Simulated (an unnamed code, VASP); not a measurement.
## InSe2 in two plane-wave programs

Aim: how closely do two programs agree when they are given the same cell, functional and k mesh?

Main program and level: unnamed code; plane waves, with VASP 6.6.1 beside it; single point at PBEsol, single point at PBE and single point at PBEsol, spin-orbit coupling.

## Step 1: The structure

The cell holds 6 atoms: 4 Se and 2 In. Its edges and angles: a = 3.895 Å, b = 3.895 Å, c = 14.801 Å, α = 90.0°, β = 90.0°, γ = 90.0°. It derives from InSe2. As first built, before any earlier steps moved the atoms: kind sheets cut from a layered crystal; sheets 3. Vacuum lies along c.

Structure file:

```cif
data_structure
_symmetry_space_group_name_H-M 'P 1'
_symmetry_Int_Tables_number 1
_cell_length_a 3.8949
_cell_length_b 3.8949
_cell_length_c 14.8006
_cell_angle_alpha 90.000
_cell_angle_beta 90.000
_cell_angle_gamma 90.000
_cell_volume 224.53
loop_
_atom_site_label
_atom_site_type_symbol
_atom_site_fract_x
_atom_site_fract_y
_atom_site_fract_z
_atom_site_occupancy
Se1 Se 0.50000 0.50000 0.72974 1
Se2 Se 0.00000 0.00000 0.72974 1
Se3 Se 0.50000 0.00000 0.49156 1
Se4 Se 0.00000 0.50000 0.31753 1
In5 In 0.00000 0.50000 0.53883 1
In6 In 0.50000 0.00000 0.27026 1
```

## Step 2: unnamed code: single point, PBEsol

The unnamed code runs on its default PAW (the set named soft_2) files.

A single point gives forces, pressure and levels at one fixed geometry, so differences don't come from the geometry; what else differs is listed under the comparison.

input.yaml reads:

```yaml
crystal:
  lattice:
    - [3.894893, 0.0, 0.0]
    - [0.0, 3.894893, 0.0]
    - [0.0, 0.0, 14.8006241759]
  atoms:
    - { symbol: Se, position: [0.5, 0.5, 0.7297411276] }
    - { symbol: Se, position: [0.0, 0.0, 0.7297411276] }
    - { symbol: Se, position: [0.5, 0.0, 0.4915591926] }
    - { symbol: Se, position: [0.0, 0.5, 0.3175294789] }
    - { symbol: In, position: [0.0, 0.5, 0.5388297977] }
    - { symbol: In, position: [0.5, 0.0, 0.2702588724] }
hamiltonian:
  xc: pbesol
  pseudopotentials: { kind: paw }
kpoints:
  mp_grid: { grid: [7, 7, 1] }
scf:
  occupations: { method: gaussian, width: 0.05 }
  n_extra_bands: 5
efield:
  axis: 3
  dipole_correction: true
  ramp_width: 0.04
output:
  forces: true
  eigenvalues: true
```

The run is started by

```sh
dft run input.yaml --threads 4 --pin off --max-ram 9216MiB --backend cpu --events-out ev --progress --plain --runs-dir out
```

Numbers of over 12 decimals in the logs are rounded to 6 here.

The log of the run:

```text
scf.n_extra_bands = 5 over 45 filled bands (N_el = 90.0): the run solves 50 bands
Engine: dft, aarch64-unknown-linux-gnu
Pseudopotentials: kind: paw
Pseudopotential: Se, paw, valence charge 16, recommended cutoff 420 eV (normal), Se.paw
Pseudopotential: In, paw, valence charge 13, recommended cutoff 420 eV (normal), In.paw
Functional definition: PBEsol
  exchange = pbesol_x
  correlation = pbesol_c
Crystal: 6 atoms, lattice volume = 224.528 Å³
Basis set: ecut = 420 eV, 4401 PW (Γ), exchange–correlation on 54×54×200 points (8 copies of the dense FFT grid, shifted against one another)
Bands: 50, of which v1, the nominal top of the filled ones, is band 45 counted from 1 (44 counted from 0)
Symmetry: 8 space group operations
Space group: P4mm (ITA 99), of the structure as read, at distance tolerance 6.1e-5 Å
k-points: 10 of 49
Non-local potential: Se, projectors of the file, l = 0: 2, l = 1: 2, l = 2: 3, l = 3: 1
Non-local potential: In, projectors of the file, l = 0: 2, l = 1: 2, l = 2: 2, l = 3: 2
PAW form: soft (Blöchl's): semilocal exchange-correlation on the pseudo side does not see the compensation charge
PAW frozen core: Se, regenerated for the run's functional, and the local potential with it (the file was generated under x = pbe(κ = 0.804, μ = 0.219515), c = pbe(β = 0.066725))
PAW frozen core: In, regenerated for the run's functional, and the local potential with it (the file was generated under x = pbe(κ = 0.804, μ = 0.219515), c = pbe(β = 0.066725))
PAW one-centre angular grid: Se, 590 points (default); XC on 64 Gauss nodes
PAW one-centre angular grid: In, 590 points (default); XC on 64 Gauss nodes
Initial density: superposition of atomic densities (neutral atoms: chi_scale 0, normalization atom), corrected by the library's trained network
Initial wavefunctions: pseudopotential atomic-orbital guess
Functional: x = pbesol(κ = 0.804, μ = 0.123457), c = pbesol(β = 0.046)
SCF iter   1: F=—  HF=-32748.413909 eV  |F-HF|=—  |Δ(HF+E_count)|=         —  Δρ=5.53e-3  dr2=1.24e0  ethr=1.77e-3  p=-0.068 e·Å  D=-5.48e-2 V/Å  ΔV_dip=0.81 eV  dr2_dipole=1.46e0  V_vac-E_F(+/−)=5.30/4.47 eV  ⟨swp⟩=6.8  Hψ=1967  notcnv=0
efield: sawtooth ramp at fractional position 0.9800 (placed from the atoms, in the widest stretch of the axis that holds none; the zero of the levels goes with the place), width 0.0400; the density the first Hamiltonian is built on has a dipole p = -0.068 e·Å; the dipole correction subtracts the counter field D = -5.48e-2 V/Å, which shifts the + side's vacuum level by +0.81 eV against the − side's; the planar-averaged density in the ramp window peaks in size at 1.2e-3 e/Å³
preconditioner: auto → LDOS  [insulator: Δε(μ)=0.078 eV  Ē_g=11.123 eV  σ=0.050 eV  W_gap=0.63  n_scr=58 (ndim 8)  ℏωp=17.5 eV  f_vac=0.328  D(μ)=2.49/eV (n_scr^D=6)  ε∞_Penn≈3.5  β→1.0]
SCF iter   2: F=—  HF=-32754.242959 eV  |F-HF|=—  |Δ(HF+E_count)|=    5.83e0  Δρ=3.92e-2  dr2=9.44e1  ethr=1.38e-3  p=-0.608 e·Å  D=-4.90e-1 V/Å  ΔV_dip=7.25 eV  dr2_dipole=1.22e2  V_vac-E_F(+/−)=6.76/-0.49 eV  ⟨swp⟩=4.4  Hψ=1016  notcnv=0  defer=7  recentre
SCF iter   3: F=—  HF=-32748.331152 eV  |F-HF|=—  |Δ(HF+E_count)|=    5.91e0  Δρ=3.80e-3  dr2=6.50e-1  ethr=1.38e-3  p=-0.099 e·Å  D=-8.00e-2 V/Å  ΔV_dip=1.18 eV  dr2_dipole=8.13e-1  V_vac-E_F(+/−)=5.32/4.12 eV  ⟨swp⟩=4.0  Hψ=941  notcnv=0  defer=3
SCF iter   4: F=—  HF=-32748.314645 eV  |F-HF|=—  |Δ(HF+E_count)|=   1.65e-2  Δρ=3.52e-3  dr2=5.77e-1  ethr=7.22e-4  p=-0.110 e·Å  D=-8.87e-2 V/Å  ΔV_dip=1.31 eV  dr2_dipole=6.75e-1  V_vac-E_F(+/−)=5.40/4.08 eV  ⟨swp⟩=2.0  Hψ=634  notcnv=0  defer=7
SCF iter   5: F=—  HF=-32748.299740 eV  |F-HF|=—  |Δ(HF+E_count)|=   1.49e-2  Δρ=4.23e-3  dr2=6.39e-1  ethr=6.41e-4  p=-0.145 e·Å  D=-1.17e-1 V/Å  ΔV_dip=1.72 eV  dr2_dipole=6.35e-1  V_vac-E_F(+/−)=5.47/3.73 eV  ⟨swp⟩=2.0  Hψ=594  notcnv=0  defer=7
SCF iter   6: F=—  HF=-32748.285970 eV  |F-HF|=—  |Δ(HF+E_count)|=   1.38e-2  Δρ=3.02e-3  dr2=3.30e-1  ethr=6.41e-4  p=-0.148 e·Å  D=-1.19e-1 V/Å  ΔV_dip=1.76 eV  dr2_dipole=3.41e-1  V_vac-E_F(+/−)=5.47/3.70 eV  ⟨swp⟩=1.0  Hψ=492  notcnv=0  defer=7
SCF iter   7: F=—  HF=-32748.280280 eV  |F-HF|=—  |Δ(HF+E_count)|=   5.69e-3  Δρ=9.98e-4  dr2=2.96e-2  ethr=3.67e-4  p=-0.149 e·Å  D=-1.20e-1 V/Å  ΔV_dip=1.77 eV  dr2_dipole=2.72e-2  V_vac-E_F(+/−)=5.47/3.69 eV  ⟨swp⟩=1.0  Hψ=502  notcnv=0  defer=7
SCF iter   8: F=—  HF=-32748.279962 eV  |F-HF|=—  |Δ(HF+E_count)|=   3.18e-4  Δρ=7.31e-4  dr2=1.71e-2  ethr=3.29e-5  p=-0.152 e·Å  D=-1.22e-1 V/Å  ΔV_dip=1.81 eV  dr2_dipole=1.63e-2  V_vac-E_F(+/−)=5.47/3.66 eV  ⟨swp⟩=1.2  Hψ=516  notcnv=0  defer=6
SCF iter   9: F=—  HF=-32748.279682 eV  |F-HF|=—  |Δ(HF+E_count)|=   2.80e-4  Δρ=1.72e-4  dr2=5.88e-4  ethr=1.90e-5  p=-0.154 e·Å  D=-1.24e-1 V/Å  ΔV_dip=1.84 eV  dr2_dipole=4.01e-4  V_vac-E_F(+/−)=5.47/3.63 eV  ⟨swp⟩=1.0  Hψ=493  notcnv=0  defer=6
SCF iter  10: F=—  HF=-32748.279670 eV  |F-HF|=—  |Δ(HF+E_count)|=   1.22e-5  Δρ=1.16e-4  dr2=4.95e-4  ethr=6.53e-7  p=-0.156 e·Å  D=-1.26e-1 V/Å  ΔV_dip=1.86 eV  dr2_dipole=5.47e-4  V_vac-E_F(+/−)=5.47/3.61 eV  ⟨swp⟩=1.8  Hψ=514  notcnv=0  defer=6
SCF iter  11: F=—  HF=-32748.279689 eV  |F-HF|=—  |Δ(HF+E_count)|=   1.95e-5  Δρ=1.97e-4  dr2=1.74e-3  ethr=5.50e-7  p=-0.157 e·Å  D=-1.26e-1 V/Å  ΔV_dip=1.87 eV  dr2_dipole=1.97e-3  V_vac-E_F(+/−)=5.47/3.60 eV  ⟨swp⟩=1.0  Hψ=493  notcnv=0  defer=6  recentre
SCF iter  12: F=—  HF=-32748.279662 eV  |F-HF|=—  |Δ(HF+E_count)|=   2.69e-5  Δρ=1.35e-5  dr2=3.41e-6  ethr=5.50e-7  p=-0.156 e·Å  D=-1.26e-1 V/Å  ΔV_dip=1.87 eV  dr2_dipole=3.04e-6  V_vac-E_F(+/−)=5.47/3.60 eV  ⟨swp⟩=1.0  Hψ=503  notcnv=0  defer=6
SCF iter  13: F=—  HF=-32748.279641 eV  |F-HF|=—  |Δ(HF+E_count)|=   2.17e-5  Δρ=1.68e-5  dr2=1.35e-5  ethr=3.79e-9  p=-0.157 e·Å  D=-1.26e-1 V/Å  ΔV_dip=1.87 eV  dr2_dipole=1.57e-5  V_vac-E_F(+/−)=5.47/3.60 eV  ⟨swp⟩=2.0  Hψ=706  notcnv=0  defer=6
SCF iter  14: F=-32748.279640 eV  HF=-32748.279640 eV  |F-HF|=4.33e-8  |Δ(HF+E_count)|=   2.15e-7  Δρ=1.37e-6  dr2=2.88e-8  ethr=1.11e-10  p=-0.156 e·Å  D=-1.26e-1 V/Å  ΔV_dip=1.87 eV  dr2_dipole=1.51e-8  V_vac-E_F(+/−)=5.47/3.60 eV  ⟨swp⟩=6.8  Hψ=1985  notcnv=0
WARN: efield: at this solve's end the planar-averaged density reaches 7.89e-4 e/Å³ inside the ramp window [0.9124, 0.0876] (bound 1e-5 e/Å³); the window's nearer edge stands 2.70 Å from this solve's nearest atom along the axis. Its work functions, free energy, forces, stress, dipole, levels and responses can be off, and this figure does not tell by how much. The cell may have no vacuum along `efield.axis`. A short vacuum, a low `basis.ecutwfc` or `basis.ecutrho_ratio` and negative occupations (`scf.occupations.method`) can put density there. See the manual's quickstart, § The vacuum guard
SCF 1 converged in 14 iterations: F = -32748.279640 eV  dr2 = 2.88e-8
  greatest PAW one-centre occupation: 1.000 electrons in one spin orbital (limit 2), on the Se atom at site 1 (counted from 0), in its partial waves of l = 2
SCF converged after 14 iterations
Free energy (F): -32748.279640 eV
Harris-Foulkes:  -32748.279640 eV  (|F-HF|=4.33e-8)
Internal energy: -32748.269239 eV  (E = F + TS)
E sigma→0 (E₀):  -32748.274440 eV
Entropy (-TS):   -0.010401 eV (-1.733 meV/atom)
Fermi energy:    4.399379 eV
Dipole field:    D = -0.126255 V/Å  (p = -0.156660 e·Å, saw-weighted, corrected)
Work function:   Φ+ = 5.4703 eV (in doubt: plateau slope 7.1e-2 eV/Å)   Φ− = 3.5997 eV (in doubt: plateau slope 8.1e-2 eV/Å)
Levels:          The Fermi level and band energies are counted from a zero that moves with the ramp; work functions are not
Vacuum region:   at the solve's end the planar-averaged density reaches 7.89e-4 e/Å³ inside the ramp window [0.9124, 0.0876] (bound 1e-5 e/Å³)
--- Per-component energies (eV) ---
  E_band       = -1980.594705
  E_kinetic    = 950.254754
  E_local      = -28123.084116  (includes V_loc(G=0)·N_el)
  E_nonlocal   = -1630.432616
  E_hartree    = 13570.286516
  E_xc         = -836.626293
  E_vxc        = -586.949199  (∫ρ·V_xc dr)
  E_paw        = -15638.919945  (= ΣΔE_a)
  E_vpaw       = 265.633460  (= ΣTr[D̂ρ^β])
  E_aug_tail   = -0.002295  (compensation charges beyond the density's cutoff)
  E_efield     = 0.009890  (sawtooth field / dipole correction)
  E_vefield    = 3.411930  (∫n·V_field dr)
  E_ewald      = -1044.260742
  E_core_change = 4.505607  (= ΣΔE_core)
  E_smearing   = -0.010401  (= −TS)
  E_closure    = -0.000000  (closes the sum)
  Σ components = -32748.279640   (vs F -32748.279640, Δ=0.00e0)
--- Forces (eV/Å), atoms counted from 1 ---
  atom   1  Se    -0.00000000     0.00000000    -0.14541827
  atom   2  Se     0.00000000     0.00000000    -0.14541827
  atom   3  Se     0.00000000     0.00000000    -0.15428746
  atom   4  Se    -0.00000000     0.00000000    -0.54543302
  atom   5  In    -0.00000000     0.00000000     0.14254597
  atom   6  In     0.00000000     0.00000000     0.84990228
  max |Σ_I F_I| component: 1.89e-3 eV/Å
--- Band table (eV; the first three rows and the last of 10) ---
  k-point 0: bands = [... 41 lower, 2.3588, 2.5569, 2.5569, 4.8179, 4.9157, 5.8726, 7.3209, 7.3209, ... 1 higher]
  k-point 1: bands = [... 41 lower, 2.4233, 2.7107, 3.9339, 4.6387, 4.9611, 6.0161, 6.4893, 6.6155, ... 1 higher]
  k-point 2: bands = [... 41 lower, 2.7693, 3.0783, 3.7858, 4.6154, 4.9048, 5.0787, 5.4139, 6.6901, ... 1 higher]
  k-point 9: bands = [... 41 lower, 1.7192, 2.5069, 3.0057, 3.0505, 3.1102, 7.1247, 7.5030, 8.2066, ... 1 higher]
```

Elapsed: 3.6 s, on 4 threads of Arm Neoverse V2, shared host; peak memory 0.55 GiB; 13 s of CPU time.

(Continued in part 2 of 3.)

[Lines on the potential files, build, host, timing and source positions are cut from VASP's logs without a mark.]

[Logs are printed without paths, hosts, clocks, repeated set-up lines and the standing remarks that a program may print on its own settings, such as how far it seeks lower states.]

[Hosts, paths, dates, database ids (printed as entryN), source tags and the programs' standing remarks are cut or masked in the printed files.]
